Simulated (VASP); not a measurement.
# TiS2: band edges, masses and strain

Wanted: where the band edges of TiS2 lie, how heavy the carriers are and how strain moves the gap. The start is a cell from a database of measured crystal structures.

Method: PBE, no spin polarisation; plane waves and PAW (Ti_sv, S), in the first sound run; inputs show where later runs differ, in VASP 6.6.1.

The database entry behind the starting cell is an old determination (1949), so it need not match the best structure at ambient conditions.

### 1. The structure

It takes space group P-3m1 (No. 164, trigonal). Conventional cell: a = 3.412 Å, b = 3.412 Å, c = 5.695 Å, α = 90.00°, β = 90.00°, γ = 120.00°. Nearest to Ti lie 6 S at 2.43 Å. Nearest to S lie 3 Ti at 2.43 Å. Farther neighbours and most contacts between anions are not listed.

As a file:

```cif
data_structure
_symmetry_space_group_name_H-M 'P 1'
_symmetry_Int_Tables_number 1
_cell_length_a 3.4120
_cell_length_b 3.4120
_cell_length_c 5.6950
_cell_angle_alpha 90.000
_cell_angle_beta 90.000
_cell_angle_gamma 120.000
_cell_volume 57.42
loop_
_atom_site_label
_atom_site_type_symbol
_atom_site_fract_x
_atom_site_fract_y
_atom_site_fract_z
_atom_site_occupancy
Ti1 Ti 0.00000 0.00000 0.00000 1
S2 S 0.33333 0.66667 0.25000 1
S3 S 0.66667 0.33333 0.75000 1
```

### 2. Relaxation of the atoms

The cell is kept as given; the atoms are relaxed first, so that no residual force shifts the band edges.

The input, INCAR:

```
SYSTEM = TiS2
PREC = Accurate
ENCUT = 400
EDIFF = 1E-06
NELM = 100
ISMEAR = 0
SIGMA = 0.02
LREAL = .FALSE.
ALGO = Normal
GGA = PE
NBANDS = 18
LASPH = .TRUE.
LORBIT = 11
LWAVE = .FALSE.
LCHARG = .FALSE.
KPAR = 4
IBRION = 2
NSW = 40
ISIF = 2
EDIFFG = -0.005
```

The input, POSCAR:

```
TiS2
1.0
    3.4120001400      0.0000000000      0.0000000000
   -1.7060000700      2.9548787990      0.0000000000
    0.0000000000      0.0000000000      5.6950000000
Ti S
1 2
Direct
    0.0000000000      0.0000000000      0.0000000000
    0.3333333330      0.6666666670      0.2500000000
    0.6666666670      0.3333333330      0.7500000000
```

The input, KPOINTS:

```
Automatic mesh
0
Gamma
10 10 6
0 0 0
```

PAW data sets: Ti_sv and S (PBE family, release 64).

Command:

```console
$ mpirun -np 4 vasp_std
```

The log of the run:

```text
[banner, memory and clock lines left out]
running    4 mpi-ranks, on    1 nodes
 distrk:  each k-point on    1 cores,    4 groups
 distr:  one band on    1 cores,    1 groups

 POSCAR found type information on POSCAR TiS
 POSCAR found :  2 types and       3 ions
 LDA part: xc-table for (Slater+PW92), standard interpolation
 POSCAR, INCAR and KPOINTS ok, starting setup
 FFT: planning ... GRIDC
 FFT: planning ... GRID_SOFT
 FFT: planning ... GRID
 WAVECAR not read
 entering main loop
       N       E                     dE             d eps       ncg     rms          rms(c)
DAV:   1     0.185649989867E+03    0.18565E+03   -0.10240E+04  2592   0.112E+03
DAV:   2    -0.573737733735E+01   -0.19139E+03   -0.18625E+03  2844   0.316E+02
DAV:   3    -0.231805848178E+02   -0.17443E+02   -0.17172E+02  3692   0.942E+01
DAV:   4    -0.237435979377E+02   -0.56301E+00   -0.56223E+00  3400   0.160E+01
DAV:   5    -0.237639619827E+02   -0.20364E-01   -0.20359E-01  3906   0.272E+00    0.144E+01
DAV:   6    -0.210503780952E+02    0.27136E+01   -0.31067E+01  3106   0.466E+01    0.111E+01
DAV:   7    -0.202298156553E+02    0.82056E+00   -0.17431E+01  3238   0.311E+01    0.604E+00
DAV:   8    -0.199910013832E+02    0.23881E+00   -0.31922E+00  2898   0.147E+01    0.287E+00
DAV:   9    -0.199225361176E+02    0.68465E-01   -0.43460E-01  3042   0.525E+00    0.666E-01
DAV:  10    -0.199226297891E+02   -0.93672E-04   -0.19121E-02  3050   0.114E+00    0.407E-01
DAV:  11    -0.199254274772E+02   -0.27977E-02   -0.14679E-02  3890   0.861E-01    0.427E-01
DAV:  12    -0.199226935927E+02    0.27339E-02   -0.13334E-02  3654   0.823E-01    0.737E-02
DAV:  13    -0.199227971828E+02   -0.10359E-03   -0.46790E-04  2964   0.165E-01    0.741E-02
DAV:  14    -0.199227301866E+02    0.66996E-04   -0.24193E-04  3318   0.121E-01    0.138E-02
DAV:  15    -0.199227298981E+02    0.28843E-06   -0.73063E-06  2902   0.183E-02
   1 F= -.19922730E+02 E0= -.19922643E+02  d E =-.199227E+02
 curvature:   0.00 expect dE= 0.000E+00 dE for cont linesearch  0.000E+00
 trial: gam= 0.00000 g(F)=  0.158E-02 g(S)=  0.000E+00 ort = 0.000E+00 (trialstep = 0.100E+01)
 search vector abs. value=  0.158E-02
 bond charge predicted
       N       E                     dE             d eps       ncg     rms          rms(c)
DAV:   1    -0.199235815736E+02   -0.85139E-03   -0.81863E-02  2602   0.124E+00    0.152E-01
DAV:   2    -0.199238748695E+02   -0.29330E-03   -0.35252E-03  2870   0.388E-01    0.962E-02
DAV:   3    -0.199238452879E+02    0.29582E-04   -0.44001E-04  3476   0.170E-01    0.448E-02
DAV:   4    -0.199238337406E+02    0.11547E-04   -0.72217E-05  3190   0.622E-02    0.375E-02
DAV:   5    -0.199238337393E+02    0.12478E-08   -0.29686E-05  2874   0.365E-02    0.909E-03
DAV:   6    -0.199238333047E+02    0.43468E-06   -0.41083E-06  2832   0.141E-02
   2 F= -.19923833E+02 E0= -.19923761E+02  d E =-.110341E-02
 trial-energy change:   -0.001103  1 .order   -0.001100   -0.001575   -0.000625
 step:   1.6572(harm=  1.6572)  dis= 0.01022  next Energy=   -19.924035 (dE=-0.131E-02)
 bond charge predicted
       N       E                     dE             d eps       ncg     rms          rms(c)
DAV:   1    -0.199239375362E+02   -0.10380E-03   -0.35614E-02  2604   0.816E-01    0.995E-02
DAV:   2    -0.199240642233E+02   -0.12669E-03   -0.15240E-03  2868   0.254E-01    0.618E-02
DAV:   3    -0.199240534355E+02    0.10788E-04   -0.17189E-04  3520   0.107E-01    0.290E-02
DAV:   4    -0.199240491894E+02    0.42461E-05   -0.28670E-05  3178   0.391E-02    0.245E-02
DAV:   5    -0.199240494639E+02   -0.27449E-06   -0.12505E-05  2878   0.239E-02    0.585E-03
DAV:   6    -0.199240492590E+02    0.20486E-06   -0.15988E-06  1836   0.895E-03
   3 F= -.19924049E+02 E0= -.19923991E+02  d E =-.131936E-02
 curvature:  -0.83 expect dE=-0.776E-08 dE for cont linesearch -0.776E-08
 trial: gam=-0.00243 g(F)=  0.937E-08 g(S)=  0.000E+00 ort = 0.384E-05 (trialstep = 0.113E+01)
 search vector abs. value=  0.100E-09
 reached required accuracy - stopping structural energy minimisation
```

Run time: 14 s. Hardware: 4 MPI ranks of Intel Xeon Platinum 8559C (Emerald Rapids), shared host; peak memory 0.69 GiB.

Lines that name or quote the potential files are left out of all logs, and their timing lines are given in words.

From OUTCAR (step 2):

```text
ion  position               nearest neighbor table
   1  0.000  0.000  0.000-   2 2.43   3 2.43   3 2.43   2 2.43   3 2.43   2 2.43
   2  0.333  0.667  0.250-   1 2.43   1 2.43   1 2.43
   3  0.667  0.333  0.750-   1 2.43   1 2.43   1 2.43

  LATTYP: Found a hexagonal cell.
 ALAT       =     3.4120001400
 C/A-ratio  =     1.6691089585

 Subroutine GETGRP returns: Found 12 space group operations
 (whereof 12 operations were pure point group operations)

The static configuration has the point symmetry D_3d.

 Found     72 irreducible k-points:

   k-points           NKPTS =     72   k-points in BZ     NKDIM =     72   number of bands    NBANDS=     18

   dimension x,y,z NGX =    24 NGY =   24 NGZ =   40
   dimension x,y,z NGXF=    48 NGYF=   48 NGZF=   80

   ENCUT  =  400.0 eV  29.40 Ry    5.42 a.u.   5.56  5.56  9.29*2*pi/ulx,y,z

   NELECT =      24.0000    total number of electrons

 k-points in reciprocal lattice and weights: Automatic mesh
   0.00000000  0.00000000  0.00000000       0.002
   0.10000000  0.00000000  0.00000000       0.010
   0.20000000  0.00000000  0.00000000       0.010
   0.30000000  0.00000000  0.00000000       0.010
   0.40000000  0.00000000  0.00000000       0.010
   0.50000000  0.00000000  0.00000000       0.005
   0.10000000  0.10000000  0.00000000       0.010
   0.20000000  0.10000000  0.00000000       0.020
   0.30000000  0.10000000  0.00000000       0.020
[...]
0.40000000  0.20000000  0.50000000       0.010
   0.30000000  0.30000000  0.50000000       0.010

 average (electrostatic) potential at core
       1 -76.3594       2 -85.7228       3 -85.7228

 E-fermi :   5.4494

 k-point     1 :       0.0000    0.0000    0.0000
  band No.  band energies     occupation
    ...
      6      -6.6414      2.00000
      7       0.1017      2.00000
      8       2.6152      2.00000
      9       2.6152      2.00000
     10       5.3943      1.99990
     11       5.4890      0.00514
     12       5.4890      0.00514
     13       5.9019      0.00000
     14       5.9019      0.00000
     15       6.3497      0.00000
    ...

 k-point     2 :       0.1000    0.0000    0.0000
  band No.  band energies     occupation
    ...
      8       2.4048      2.00000
      9       2.6573      2.00000
     10       4.5714      2.00000
     11       4.9742      2.00000
     12       5.3832      2.00000
     13       6.0611      0.00000
     14       6.3699      0.00000
     15       6.5578      0.00000
     16       8.6726      0.00000
     17       8.8512      0.00000
    ...

 k-point     3 :       0.2000    0.0000    0.0000
  band No.  band energies     occupation
    ...
      8       1.9741      2.00000
      9       2.7522      2.00000
     10       3.1727      2.00000
     11       4.3985      2.00000
     12       5.0143      2.00000
     13       5.9519      0.00000
     14       6.7724      0.00000
     15       6.8865      0.00000
     16       8.6535      0.00000
     17       8.8448      0.00000
    ...

  Total        0.1365430      0.1365430      0.6588203      0.0000000      0.0000000      0.0000000
  in kB        3.8101100      3.8101100     18.3837938      0.0000000      0.0000000      0.0000000
  external PRESSURE =       8.6680046 kB  Pullay stress =       0.0000000 kB

  energy-cutoff  :      400.00
  volume of cell :       57.42
      direct lattice vectors                 reciprocal lattice vectors
     3.412000140  0.000000000  0.000000000     0.293083224  0.169211678  0.000000000
    -1.706000070  2.954878799  0.000000000     0.000000000  0.338423356  0.000000000
     0.000000000  0.000000000  5.695000000     0.000000000  0.000000000  0.175592625

 POSITION                                       TOTAL-FORCE (eV/Angst)
 -----------------------------------------------------------------------------------
      0.00000      0.00000      0.00000         0.000000      0.000000      0.000000
     -0.00000      1.96992      1.41353         0.000000      0.000000     -0.000312
      1.70600      0.98496      4.28147        -0.000000     -0.000000      0.000312
 -----------------------------------------------------------------------------------
    total drift:                                0.000000      0.000000     -0.000000

  FREE ENERGIE OF THE ION-ELECTRON SYSTEM (eV)
  ---------------------------------------------------
  free  energy   TOTEN  =       -19.9240492590 eV

  energy  without entropy=      -19.9239324420  energy(sigma->0) =      -19.92399085

 reached required accuracy - stopping structural energy minimisation

 total charge
# of ion       s       p       d       tot
------------------------------------------
    1        2.187   6.193   1.798  10.177
    2        1.356   2.375   0.000   3.731
    3        1.356   2.375   0.000   3.731
--------------------------------------------------
tot          4.898  10.943   1.798  17.639

[... 3 further parts left out ...]
```

CONTCAR:

```
TiS2
   1.00000000000000
     3.4120001400000000    0.0000000000000000    0.0000000000000000
    -1.7060000700000000    2.9548787989999998    0.0000000000000000
     0.0000000000000000    0.0000000000000000    5.6950000000000003
  Ti              S
     1     2
Direct
     0.0000000000000000    0.0000000000000000    0.0000000000000000
     0.3333333329999988    0.6666666670000012    0.2482062138448048
     0.6666666670000012    0.3333333329999988    0.7517937861551952
```

This run has no spin polarisation, although Ti can carry a moment. The run keeps the 12 symmetry operations of its start, so it cannot find a distortion of lower symmetry.

Relaxation path:

```tsv
step	energy less that of the first step (eV)	largest force (eV/Å)
1	0.0000	0.1278
2	-0.0011	0.0507
3	-0.0013	0.0003
```

The atoms that moved most (Å):

```tsv
atom	dx	dy	dz	length
S3	0.000	0.000	0.010	0.010
S2	0.000	0.000	-0.010	0.010
```

Final coordinates:

```
Ti S
1.0
     3.41200    0.00000    0.00000
    -1.70600    2.95488    0.00000
     0.00000    0.00000    5.69500
Ti S
1 2
Direct
  0.00000 0.00000 0.00000
  0.33333 0.66667 0.24821
  0.66667 0.33333 0.75179
```

This step gave:

```yaml
electronic_steps: 27
electrons: 24
bands: 18
irreducible_k_points: 72
symmetry_operations: 12
free_energy_toten: -19.92 eV
energy_at_zero_smearing: -19.92 eV
fermi_energy: 5.449 eV
pressure: 0.8668 GPa
metallic: yes
```

The relaxation ends 0.4 meV an atom lower, with a largest force of 3.1e-4 eV/Å.

### 3. Bands on a dense mesh

A dense even mesh and a path are solved together, since either alone can miss a band edge.

INCAR: that of step 2 with these lines changed.

```diff
@@ -10,3 +10,3 @@
 GGA = PE
-NBANDS = 18
+NBANDS = 25
 LASPH = .TRUE.
@@ -16,5 +16,2 @@
 KPAR = 4
-IBRION = 2
-NSW = 40
 ISIF = 2
-EDIFFG = -0.005
```

The input, POSCAR:

```
TiS2
1.0
    3.4120001400      0.0000000000      0.0000000000
   -1.7060000700      2.9548787990      0.0000000000
    0.0000000000      0.0000000000      5.6950000000
Ti S
1 2
Direct
    0.0000000000      0.0000000000      0.0000000000
    0.3333333330      0.6666666670      0.2482062138
    0.6666666670      0.3333333330      0.7517937862
```

The input, KPOINTS:

```
Automatic mesh
0
Gamma
14 14 8
0 0 0
```

The input, KPOINTS_OPT:

```
Line mode
24
Line-mode
Reciprocal
  0.00000000   0.00000000   0.00000000 GAMMA
  0.50000000   0.00000000   0.00000000 M

  0.50000000   0.00000000   0.00000000 M
  0.33333333   0.33333333   0.00000000 K

  0.33333333   0.33333333   0.00000000 K
  0.00000000   0.00000000   0.00000000 GAMMA

  0.00000000   0.00000000   0.00000000 GAMMA
  0.00000000   0.00000000   0.50000000 A

  0.00000000   0.00000000   0.50000000 A
  0.50000000   0.00000000   0.50000000 L

  0.50000000   0.00000000   0.50000000 L
  0.33333333   0.33333333   0.50000000 H

  0.33333333   0.33333333   0.50000000 H
  0.00000000   0.00000000   0.50000000 A

  0.50000000   0.00000000   0.50000000 L
  0.50000000   0.00000000   0.00000000 M

  0.33333333   0.33333333   0.00000000 K
  0.33333333   0.33333333   0.50000000 H
```

Command:

```console
$ mpirun -np 4 vasp_std
```

The log of the run:

```text
[... set-up lines as in an earlier step ...]
 entering main loop
       N       E                     dE             d eps       ncg     rms          rms(c)
DAV:   1     0.184615962639E+03    0.18462E+03   -0.94946E+03  8408   0.805E+02
DAV:   2    -0.806533003604E+01   -0.19268E+03   -0.18220E+03  9328   0.247E+02
DAV:   3    -0.232346474651E+02   -0.15169E+02   -0.14975E+02 11102   0.730E+01
DAV:   4    -0.237346824021E+02   -0.50003E+00   -0.49860E+00 10735   0.126E+01
DAV:   5    -0.237472307387E+02   -0.12548E-01   -0.12546E-01 11086   0.190E+00    0.145E+01
DAV:   6    -0.210170844465E+02    0.27301E+01   -0.22283E+01  8747   0.335E+01    0.107E+01
DAV:   7    -0.202337094742E+02    0.78337E+00   -0.15541E+01  9379   0.221E+01    0.611E+00
DAV:   8    -0.200034878587E+02    0.23022E+00   -0.29017E+00  9347   0.105E+01    0.291E+00
DAV:   9    -0.199274424631E+02    0.76045E-01   -0.73805E-01 10026   0.514E+00    0.732E-01
DAV:  10    -0.199268711909E+02    0.57127E-03   -0.51175E-02 10389   0.132E+00    0.392E-01
DAV:  11    -0.199259433395E+02    0.92785E-03   -0.35055E-03 10024   0.372E-01    0.201E-01
DAV:  12    -0.199255949147E+02    0.34842E-03   -0.13234E-03 10946   0.192E-01    0.618E-02
DAV:  13    -0.199256360015E+02   -0.41087E-04   -0.95720E-05  9151   0.681E-02    0.231E-02
DAV:  14    -0.199256281003E+02    0.79012E-05   -0.44969E-05 11986   0.365E-02    0.130E-02
DAV:  15    -0.199256287008E+02   -0.60052E-06   -0.25457E-06  9089   0.101E-02
   1 F= -.19925629E+02 E0= -.19925589E+02  d E =-.789301E-04
 Start KPOINTS_OPT (optional k-point list driver)
k-point batch [1-168\216]
       N       E                     dE             ncg
DAV:   1    -0.114657297483E+05   -0.96454E+05     8424
DAV:   2    -0.428937885677E+05   -0.31428E+05     9131
DAV:   3    -0.453379935981E+05   -0.24442E+04    11398
DAV:   4    -0.454187070778E+05   -0.80713E+02    10055
DAV:   5    -0.454209997985E+05   -0.22927E+01    10855
DAV:   6    -0.454210687555E+05   -0.68957E-01    10514
DAV:   7    -0.454210713565E+05   -0.26010E-02    10760
DAV:   8    -0.454210714694E+05   -0.11291E-03     9351
DAV:   9    -0.454210714741E+05   -0.46952E-05     7821
DAV:  10    -0.454210714746E+05   -0.50150E-06     5886
k-point batch [169-216\216]
       N       E                     dE             ncg
DAV:   1     0.524521241540E+05   -0.42024E+05     2408
DAV:   2     0.436824743888E+05   -0.87696E+04     2737
DAV:   3     0.430145582860E+05   -0.66792E+03     3186
DAV:   4     0.429950014032E+05   -0.19557E+02     2907
DAV:   5     0.429944492989E+05   -0.55210E+00     2981
DAV:   6     0.429944303110E+05   -0.18988E-01     2962
DAV:   7     0.429944295934E+05   -0.71764E-03     3086
DAV:   8     0.429944295622E+05   -0.31221E-04     2696
DAV:   9     0.429944295609E+05   -0.13074E-05     2315
DAV:  10     0.429944295607E+05   -0.13576E-06     1626
```

It took 31 s on 4 MPI ranks; peak memory 1.3 GiB.

Parts of OUTCAR (step 3):

```text
The static configuration has the point symmetry D_3d.

 Found    168 irreducible k-points:

   k-points           NKPTS =    168   k-points in BZ     NKDIM =    168   number of bands    NBANDS=     25

   NELECT =      24.0000    total number of electrons

 E-fermi :   5.4289

 k-point     1 :       0.0000    0.0000    0.0000
  band No.  band energies     occupation
    ...
      6      -6.6418      2.00000
      7       0.1013      2.00000
      8       2.6153      2.00000
      9       2.6153      2.00000
     10       5.3937      1.98731
     11       5.4886      0.00002
     12       5.4886      0.00002
     13       5.9026      0.00000
     14       5.9026      0.00000
     15       6.3505      0.00000
    ...

 k-point     2 :       0.0714    0.0000    0.0000
  band No.  band energies     occupation
    ...
      8       2.5016      2.00000
      9       2.6374      2.00000
     10       4.9284      2.00000
     11       5.1557      2.00000
     12       5.3996      1.96166
     13       6.0544      0.00000
     14       6.2127      0.00000
     15       6.4646      0.00000
     16       8.7561      0.00000
     17       8.8717      0.00000
    ...

  Total        0.1379479      0.1379479      0.6549398      0.0000000     -0.0000000      0.0000000
  in kB        3.8493144      3.8493144     18.2755113      0.0000000     -0.0000000      0.0000000
  external PRESSURE =       8.6580467 kB  Pullay stress =       0.0000000 kB

 POSITION                                       TOTAL-FORCE (eV/Angst)
 -----------------------------------------------------------------------------------
      0.00000      0.00000      0.00000        -0.000000      0.000000      0.000000
     -0.00000      1.96992      1.41353        -0.000000     -0.000000     -0.003885
      1.70600      0.98496      4.28147         0.000000      0.000000      0.003885
 -----------------------------------------------------------------------------------
    total drift:                                0.000000     -0.000000     -0.000000

  FREE ENERGIE OF THE ION-ELECTRON SYSTEM (eV)
  ---------------------------------------------------
  free  energy   TOTEN  =       -19.9256287008 eV

  energy  without entropy=      -19.9255497707  energy(sigma->0) =      -19.92558924

[... 6 parts as in an earlier step ...]

[... 7 further parts left out ...]
```

Numbers from this step:

- electronic steps: 15
- bands: 25
- irreducible k points: 168
- free energy (TOTEN): -19.93 eV
- Fermi energy: 5.429 eV
- pressure: 0.8658 GPa

The electronic bands at the labelled points (eV, zero at the Fermi level; # counts the bands kept):

```tsv
point	#3	#4	#5	#6	#7	#8	#9	#10
Γ	-2.81	-0.03	0.06	0.06	0.47	0.47	0.92	3.47
0.52 of the way	-3.04	-2.63	-1.29	-0.87	0.43	1.45	1.64	3.40
M	-2.91	-2.66	-2.63	-1.60	0.22	1.50	1.90	3.70
0.52 of the way	-3.02	-2.87	-2.62	-2.26	0.92	1.57	1.82	3.12
K	-4.11	-2.64	-2.64	-2.34	1.12	1.77	1.77	2.97
0.48 of the way	-3.42	-2.67	-2.10	-0.99	0.72	1.55	1.75	2.81
Γ	-2.81	-0.03	0.06	0.06	0.47	0.47	0.92	3.47
0.52 of the way	-2.79	-1.24	-0.03	-0.03	0.47	0.47	1.35	3.63
A	-2.77	-2.40	-0.11	-0.11	0.46	0.46	1.50	3.76
0.48 of the way	-2.66	-2.58	-1.32	-1.19	0.46	1.49	1.96	2.87
L	-2.83	-2.81	-1.28	-1.27	-0.04	1.50	1.87	3.37
0.52 of the way	-2.97	-2.95	-2.20	-1.69	0.63	1.57	1.69	3.16
H	-3.83	-3.01	-2.21	-2.21	1.14	1.47	1.47	3.63
0.52 of the way	-2.79	-2.34	-1.99	-1.28	0.88	1.22	2.00	3.02
A	-2.77	-2.40	-0.11	-0.11	0.46	0.46	1.50	3.76
jump to L	-2.83	-2.81	-1.28	-1.27	-0.04	1.50	1.87	3.37
0.48 of the way	-2.89	-2.76	-1.84	-1.42	0.12	1.50	1.89	3.58
M	-2.91	-2.66	-2.63	-1.60	0.22	1.50	1.90	3.70
jump to K	-4.11	-2.64	-2.64	-2.34	1.12	1.77	1.77	2.97
0.52 of the way	-4.09	-2.65	-2.40	-2.40	1.14	1.59	1.59	3.32
H	-3.83	-3.01	-2.21	-2.21	1.14	1.47	1.47	3.63
```

Of the projections kept (Ti, S), the largest for each band there; the rest of the weight can lie on other orbitals:

```tsv
point	#3	#4	#5	#6	#7	#8	#9	#10
Γ	Ti 0.54	S 0.98	S 0.97	S 0.97	Ti 0.99	Ti 0.99	Ti 0.93	Ti 0.61
M	S 0.57	Ti 0.50	S 0.92	S 0.92	Ti 0.83	Ti 1.00	Ti 0.96	Ti 0.84
K	S 0.66	S 0.71	S 0.71	S 0.88	Ti 0.97	Ti 0.86	Ti 0.86	Ti 0.87
Γ	Ti 0.54	S 0.98	S 0.97	S 0.97	Ti 0.99	Ti 0.99	Ti 0.93	Ti 0.61
A	Ti 0.55	S 0.97	S 0.97	S 0.97	Ti 0.99	Ti 0.99	Ti 0.81	Ti 0.59
L	S 0.53	S 0.60	S 0.91	S 0.92	Ti 0.91	Ti 1.00	Ti 0.96	Ti 0.72
```

Of the bands kept, 3 cross the Fermi level on this path.

(Continued in part 2 of 3.)

[Lines on the potential files, build, host, timing and source positions are cut from VASP's logs without a mark.]

[Logs are printed without paths, hosts, clocks, repeated set-up lines and the standing remarks that a program may print on its own settings, such as how far it seeks lower states.]

[Hosts, paths, dates, database ids (printed as entryN), source tags and the programs' standing remarks are cut or masked in the printed files.]

[In band tables of VASP the shares of atoms and orbitals are scaled to a sum of 1 inside the atoms' spheres.]
